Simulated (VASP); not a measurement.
# Ba5V3ClO12 (Ba5V3ClO12 (P6_3/m)) (P6_3/m) in VASP: single point with PBEsol

Aim: the single point of Ba5V3ClO12 (Ba5V3ClO12 (P6_3/m)) with PBEsol.

Everything below comes from runs of VASP 6.6.1. Logs are shortened: lines on timing, memory, paths and dates and some standing lists are left out, and cuts for length are marked.

## 1. The cell of the first run

Symmetry: P6_3/m, No. 176, hexagonal system. The conventional cell has a = 10.480 Å, b = 10.480 Å, c = 7.678 Å, α = 90.00°, β = 90.00°, γ = 120.00°. Within 3.6 Å of Ba (site symmetry 3) lie 9 O at 2.71 to 3.00 Å and 3 V at 3.53 Å. Ba (site symmetry m) has 6 O at 2.57 to 2.96 Å and 2 Cl at 3.26 Å within 3.4 Å. V (site symmetry m) has 4 O at 1.70 to 1.72 Å within 2.3 Å. Within 4.3 Å of Cl (site symmetry -3) lie 6 Ba at 3.26 Å and 6 O at 3.38 Å and 2 Cl at 3.84 Å. Within 2.3 Å of O (site symmetry m) lie 1 V at 1.72 Å. O (site symmetry m) has 1 V at 1.72 Å within 2.3 Å. Within 2.3 Å of O (site symmetry 1) lie 1 V at 1.70 Å.

## 2. Single point, PBEsol

INCAR reads:

```
SYSTEM = Ba5V3ClO12
PREC = Accurate ; ENCUT = 520
EDIFF = 1E-7 ; ISMEAR = -1
SIGMA = 0.01 ; LREAL = Auto
LASPH = .TRUE. ; NELM = 100
ALGO = Normal ; ISIF = 2
LWAVE = .FALSE. ; LCHARG = .FALSE.
GGA = PS ; NBANDS = 195
KPAR = 4
```

KPOINTS reads:

```
regular mesh
0
G
  3 3 4
  0 0 0
```

POSCAR reads:

```
Ba5V3ClO12
1.0
   10.4799447704      0.0000000000      0.0000000000
   -5.2399723852      9.0758984014      0.0000000000
    0.0000000000      0.0000000000      7.6777815739
Ba V Cl O
10 6 2 24
Direct
    0.3333333333      0.6666666667      1.0010836833
    0.6666666667      0.3333333333      0.5010836833
    0.6666666667      0.3333333333     -0.0010836833
    0.3333333333      0.6666666667      0.4989163167
    0.2466788251      0.2556215199      0.2500000000
    0.7443784801      0.9910573052      0.2500000000
    0.0089426948      0.7533211749      0.2500000000
    0.7533211749      0.7443784801      0.7500000000
    0.2556215199      0.0089426948      0.7500000000
    0.9910573052      0.2466788251      0.7500000000
    0.4052703562      0.0351425338      0.2500000000
    0.9648574662      0.3701278224      0.2500000000
    0.6298721776      0.5947296438      0.2500000000
    0.5947296438      0.9648574662      0.7500000000
    0.0351425338      0.6298721776      0.7500000000
    0.3701278224      0.4052703562      0.7500000000
    0.0000000000      0.0000000000      0.0000000000
    0.0000000000      0.0000000000      0.5000000000
    0.3258594886      0.8463567868      0.2500000000
    0.1536432132      0.4795027018      0.2500000000
    0.5204972982      0.6741405114      0.2500000000
    0.6741405114      0.1536432132      0.7500000000
    0.8463567868      0.5204972982      0.7500000000
    0.4795027018      0.3258594886      0.7500000000
    0.5945903414      0.1246255688      0.2500000000
    0.8753744312      0.4699647726      0.2500000000
    0.5300352274      0.4054096586      0.2500000000
    0.4054096586      0.8753744312      0.7500000000
    0.1246255688      0.5300352274      0.7500000000
    0.4699647726      0.5945903414      0.7500000000
    0.3551604902      0.0977214703      0.0726926387
    0.9022785297      0.2574390199      0.0726926387
    0.7425609801      0.6448395098      0.0726926387
    0.6448395098      0.9022785297      0.5726926387
    0.0977214703      0.7425609801      0.5726926387
    0.2574390199      0.3551604902      0.5726926387
    0.6448395098      0.9022785297      0.9273073613
    0.0977214703      0.7425609801      0.9273073613
    0.2574390199      0.3551604902      0.9273073613
    0.3551604902      0.0977214703      0.4273073613
    0.9022785297      0.2574390199      0.4273073613
    0.7425609801      0.6448395098      0.4273073613
```

Potentials or basis: VASP PAW PBE potentials, release 64 (Ba_sv, V_sv, Cl, O).

Launch:

```sh
cat potpaw_PBE.64/Ba_sv/POTCAR potpaw_PBE.64/V_sv/POTCAR potpaw_PBE.64/Cl/POTCAR potpaw_PBE.64/O/POTCAR > POTCAR
mpirun -np 4 vasp_std > vasp.out
```

OUTCAR:

```text
SYSTEM = Ba5V3ClO12
   PREC = Accurate
   ENCUT = 520
   EDIFF = 1E-7
   ISMEAR = -1
   LREAL = Auto
   LASPH = .TRUE.
   NELM = 100
   ISIF = 2
   GGA = PS

 ion  position               nearest neighbor table
   1  0.333  0.667  0.001-  19 2.71  20 2.71  21 2.71  28 2.72  29 2.72  30 2.72  38 3.00  37 3.00
                            39 3.00  15 3.53  14 3.53  16 3.53   4 3.82   4 3.86   7 4.37   6 4.37
   2  0.667  0.333  0.501-  22 2.71  23 2.71  24 2.71  25 2.72  26 2.72  27 2.72  41 3.00  40 3.00
                            42 3.00  12 3.53  11 3.53  13 3.53   3 3.82   3 3.86  10 4.37   9 4.37
   3  0.667  0.333  0.999-  22 2.71  23 2.71  24 2.71  25 2.72  26 2.72  27 2.72  32 3.00  31 3.00
                            33 3.00  12 3.53  11 3.53  13 3.53   2 3.82   2 3.86  10 4.37   9 4.37
   4  0.333  0.667  0.499-  19 2.71  20 2.71  21 2.71  28 2.72  29 2.72  30 2.72  35 3.00  34 3.00
                            36 3.00  15 3.53  14 3.53  16 3.53   1 3.82   1 3.86   7 4.37   6 4.37
   5  0.247  0.256  0.250-  27 2.57  36 2.67  39 2.67  31 2.79  40 2.79  20 2.96  17 3.26  18 3.26
                            11 3.46  12 3.70  13 3.81   4 4.37   1 4.37   2 4.49   3 4.49   7 4.56
   6  0.744  0.991  0.250-  25 2.57  34 2.67  37 2.67  32 2.79  41 2.79  21 2.96  17 3.26  18 3.26
                            12 3.46  13 3.70  11 3.81   4 4.37   1 4.37   2 4.49   3 4.49   5 4.56
   7  0.009  0.753  0.250-  26 2.57  35 2.67  38 2.67  33 2.79  42 2.79  19 2.96  17 3.26  18 3.26
                            13 3.46  11 3.70  12 3.81   4 4.37   1 4.37   2 4.49   3 4.49   5 4.56
   8  0.753  0.744  0.750-  30 2.57  33 2.67  42 2.67  37 2.79  34 2.79  23 2.96  17 3.26  18 3.26
                            14 3.46  15 3.70  16 3.81   3 4.37   2 4.37   4 4.49   1 4.49  10 4.56
   9  0.256  0.009  0.750-  28 2.57  31 2.67  40 2.67  38 2.79  35 2.79  24 2.96  17 3.26  18 3.26
                            15 3.46  16 3.70  14 3.81   3 4.37   2 4.37   4 4.49   1 4.49   8 4.56
  10  0.991  0.247  0.750-  29 2.57  32 2.67  41 2.67  39 2.79  36 2.79  22 2.96  17 3.26  18 3.26
                            16 3.46  14 3.70  15 3.81   3 4.37   2 4.37   4 4.49   1 4.49   8 4.56
  11  0.405  0.035  0.250-  31 1.70  40 1.70  25 1.72  19 1.72   5 3.46   3 3.53   2 3.53   7 3.70
                             6 3.81
  12  0.965  0.370  0.250-  32 1.70  41 1.70  26 1.72  20 1.72   6 3.46   3 3.53   2 3.53   5 3.70
                             7 3.81
  13  0.630  0.595  0.250-  33 1.70  42 1.70  27 1.72  21 1.72   7 3.46   3 3.53   2 3.53   6 3.70
                             5 3.81
  14  0.595  0.965  0.750-  34 1.70  37 1.70  28 1.72  22 1.72   8 3.46   4 3.53   1 3.53  10 3.70
                             9 3.81
  15  0.035  0.630  0.750-  35 1.70  38 1.70  29 1.72  23 1.72   9 3.46   4 3.53   1 3.53   8 3.70
                            10 3.81
  16  0.370  0.405  0.750-  36 1.70  39 1.70  30 1.72  24 1.72  10 3.46   4 3.53   1 3.53   9 3.70
                             8 3.81
  17  0.000  0.000  0.000-   5 3.26   8 3.26   7 3.26  10 3.26   9 3.26   6 3.26
  18  0.000  0.000  0.500-   5 3.26   8 3.26   7 3.26  10 3.26   9 3.26   6 3.26
  19  0.326  0.846  0.250-  11 1.72   4 2.71   1 2.71   7 2.96
  20  0.154  0.480  0.250-  12 1.72   4 2.71   1 2.71   5 2.96
  21  0.520  0.674  0.250-  13 1.72   4 2.71   1 2.71   6 2.96
  22  0.674  0.154  0.750-  14 1.72   3 2.71   2 2.71  10 2.96
  23  0.846  0.520  0.750-  15 1.72   3 2.71   2 2.71   8 2.96
  24  0.480  0.326  0.750-  16 1.72   3 2.71   2 2.71   9 2.96
[... 16 lines left out ...]
  41  0.902  0.257  0.427-  12 1.70  10 2.67   6 2.79   2 3.00
  42  0.743  0.645  0.427-  13 1.70   8 2.67   7 2.79   2 3.00

[... 226 lines left out ...]
   LORBIT       =      0    0 simple, 1 ext, 2 COOP (PROOUT), +10 PAW based schemes
   GGA     = PS    functional components
   LHFCALC =     F    Hartree Fock is set to
   AEXX    =    0.0000 exact exchange contribution
   IVDW    =     0    specifies the selected vdW correction
   LEPSILON=     F    determine dielectric tensor
   LRPA    =     F    only Hartree local field effects (RPA)
 non-spin polarized calculation
  energy-cutoff  :      520.00
  volume of cell :      730.27
 maximum number of plane-waves:     19709
 NGX is ok and might be reduce to    80
   NGX = 39   NGY = 39   NGZ = 29

 number of electron     335.9999998 magnetization

 Free energy of the ion-electron system (eV)
  ---------------------------------------------------
  ext. energy  EPLUGINS =         0.00000000
  ---------------------------------------------------
  free energy    TOTEN  =      -329.96659687 eV

  energy without entropy =     -329.96659687  energy(sigma->0) =     -329.96659687

 E-fermi :   1.1271     XC(G=0):  -9.8406

 val. band max:        0.8223801943   @ k =   0.0000   0.0000   0.0000
 cond. band min:       4.7719172598   @ k =   0.3333   0.3333   0.5000
 fundamental gap:      3.9495370655
 Fermi energy:         1.1271278769

 k-point     1 :       0.0000    0.0000    0.0000
  band No.  band energies     occupation
      1     -62.0524      2.00000
      2     -62.0524      2.00000
      3     -62.0524      2.00000
      4     -62.0524      2.00000
      5     -62.0524      2.00000
      6     -62.0524      2.00000
[... 1636 lines left out ...]
    179       5.0557      0.00000
    180       5.0557      0.00000
 [bands above 180 left out]

------------------------ aborting loop because EDIFF is reached ----------------------------------------

  FORCE on cell =-STRESS in cart. coord.  units (eV):
  Direction    XX          YY          ZZ          XY          YZ          ZX
  --------------------------------------------------------------------------------------
  -------------------------------------------------------------------------------------
  Total        5.8232847      5.8232847      7.3341141     -0.0000005     -0.0000000      0.0000000
  in kB       12.7759804     12.7759804     16.0906606     -0.0000011     -0.0000000      0.0000000
  external PRESSURE =      13.8808738 kB  Pullay stress =       0.0000000 kB

 VOLUME and BASIS-vectors are now :
 -----------------------------------------------------------------------------
  energy-cutoff  :      520.00
  volume of cell :      730.27
      direct lattice vectors                 reciprocal lattice vectors
    10.479944770  0.000000000  0.000000000     0.095420350  0.055090965  0.000000000
    -5.239972385  9.075898401  0.000000000     0.000000000  0.110181930  0.000000000
     0.000000000  0.000000000  7.677781574     0.000000000  0.000000000  0.130245956

 POSITION                                       TOTAL-FORCE (eV/Angst)
 -----------------------------------------------------------------------------------
     -0.00000      6.05060      0.00832        -0.000000     -0.000000      0.018785
      5.23997      3.02530      3.84721        -0.000000     -0.000000      0.018785
      5.23997      3.02530      7.66946        -0.000000     -0.000000     -0.018785
     -0.00000      6.05060      3.83057        -0.000000     -0.000000     -0.018785
      1.24573      2.31999      1.91945        -0.129107     -0.050006      0.000000
      2.60793      8.99474      1.91945         0.107860     -0.086807      0.000000
[... 34 lines left out ...]
      8.10686      2.33649      3.28077        -0.009024     -0.041936      0.069729
      4.40306      5.85250      3.28077         0.040830      0.013153      0.069729
 -----------------------------------------------------------------------------------
    total drift:                                0.000000      0.000000     -0.000000

  FREE ENERGIE OF THE ION-ELECTRON SYSTEM (eV)
  ---------------------------------------------------
  free  energy   TOTEN  =      -329.9665968716 eV

  energy  without entropy=     -329.9665968716  energy(sigma->0) =     -329.96659687
```

OSZICAR:

```text
N       E                     dE             d eps       ncg     rms          rms(c)
DAV:   1     0.355088677320E+04    0.35509E+04   -0.17903E+05  3774   0.166E+03
DAV:   2    -0.872382642565E+01   -0.35596E+04   -0.34714E+04  4273   0.419E+02
DAV:   3    -0.391287053321E+03   -0.38256E+03   -0.38071E+03  4088   0.151E+02
[... 15 lines left out ...]
DAV:  19    -0.329966595504E+03    0.24715E-04   -0.11140E-04  4916   0.397E-02    0.128E-02
DAV:  20    -0.329966596501E+03   -0.99660E-06   -0.16642E-05  4153   0.134E-02    0.116E-02
DAV:  21    -0.329966596965E+03   -0.46375E-06   -0.76756E-06  4156   0.698E-03    0.435E-03
DAV:  22    -0.329966596890E+03    0.74597E-07   -0.20264E-06  3652   0.342E-03    0.211E-03
DAV:  23    -0.329966596872E+03    0.18386E-07   -0.19144E-07  2524   0.976E-04
   1 F= -.32996660E+03 E0= -.32996660E+03  d E =-.108936E-14
```

Run time: 19 min. Hardware: 4 MPI ranks of Intel Xeon Platinum 8375C at 2.90GHz (Ice Lake), shared host; peak memory 1.3 GiB.

What came out:

```yaml
Free_energy: -329.9666 eV
Pressure: 1.4 GPa
Largest_force: 0.138 eV/Å
Band_gap_on_the_k_mesh: 3.95 eV, indirect (least direct gap 3.98 eV)
```

Forces in eV/Å, atoms in the order of the input:
```
Ba   0.000  0.000  0.019
Ba   0.000  0.000  0.019
Ba   0.000  0.000 -0.019
Ba   0.000  0.000 -0.019
Ba  -0.129 -0.050  0.000
Ba   0.108 -0.087  0.000
Ba   0.021  0.137  0.000
Ba   0.129  0.050  0.000
Ba  -0.108  0.087  0.000
Ba  -0.021 -0.137  0.000
V    0.032 -0.046  0.000
V    0.023  0.051  0.000
V   -0.056 -0.005  0.000
V   -0.032  0.046  0.000
V   -0.023 -0.051  0.000
V    0.056  0.005  0.000
Cl   0.000  0.000  0.000
Cl   0.000  0.000  0.000
O   -0.014 -0.037  0.000
O    0.039  0.006  0.000
O   -0.025  0.031  0.000
O    0.014  0.037  0.000
O   -0.039 -0.006  0.000
O    0.025 -0.031  0.000
O    0.022  0.016  0.000
O   -0.025  0.011  0.000
O    0.003 -0.027  0.000
O   -0.022 -0.016  0.000
O    0.025 -0.011  0.000
O   -0.003  0.027  0.000
O   -0.032  0.029 -0.070
O   -0.009 -0.042 -0.070
O    0.041  0.013 -0.070
O    0.032 -0.029 -0.070
O    0.009  0.042 -0.070
O   -0.041 -0.013 -0.070
O    0.032 -0.029  0.070
O    0.009  0.042  0.070
O   -0.041 -0.013  0.070
O   -0.032  0.029  0.070
O   -0.009 -0.042  0.070
O    0.041  0.013  0.070
```

Stress tensor (GPa, compression positive):
```
1.28 0.00 0.00
0.00 1.28 0.00
0.00 0.00 1.61
```

Caveat: the PAW data sets were made with another functional, which shifts forces and pressure a little; spin-orbit coupling is left out, which moves the levels of the heavy elements.
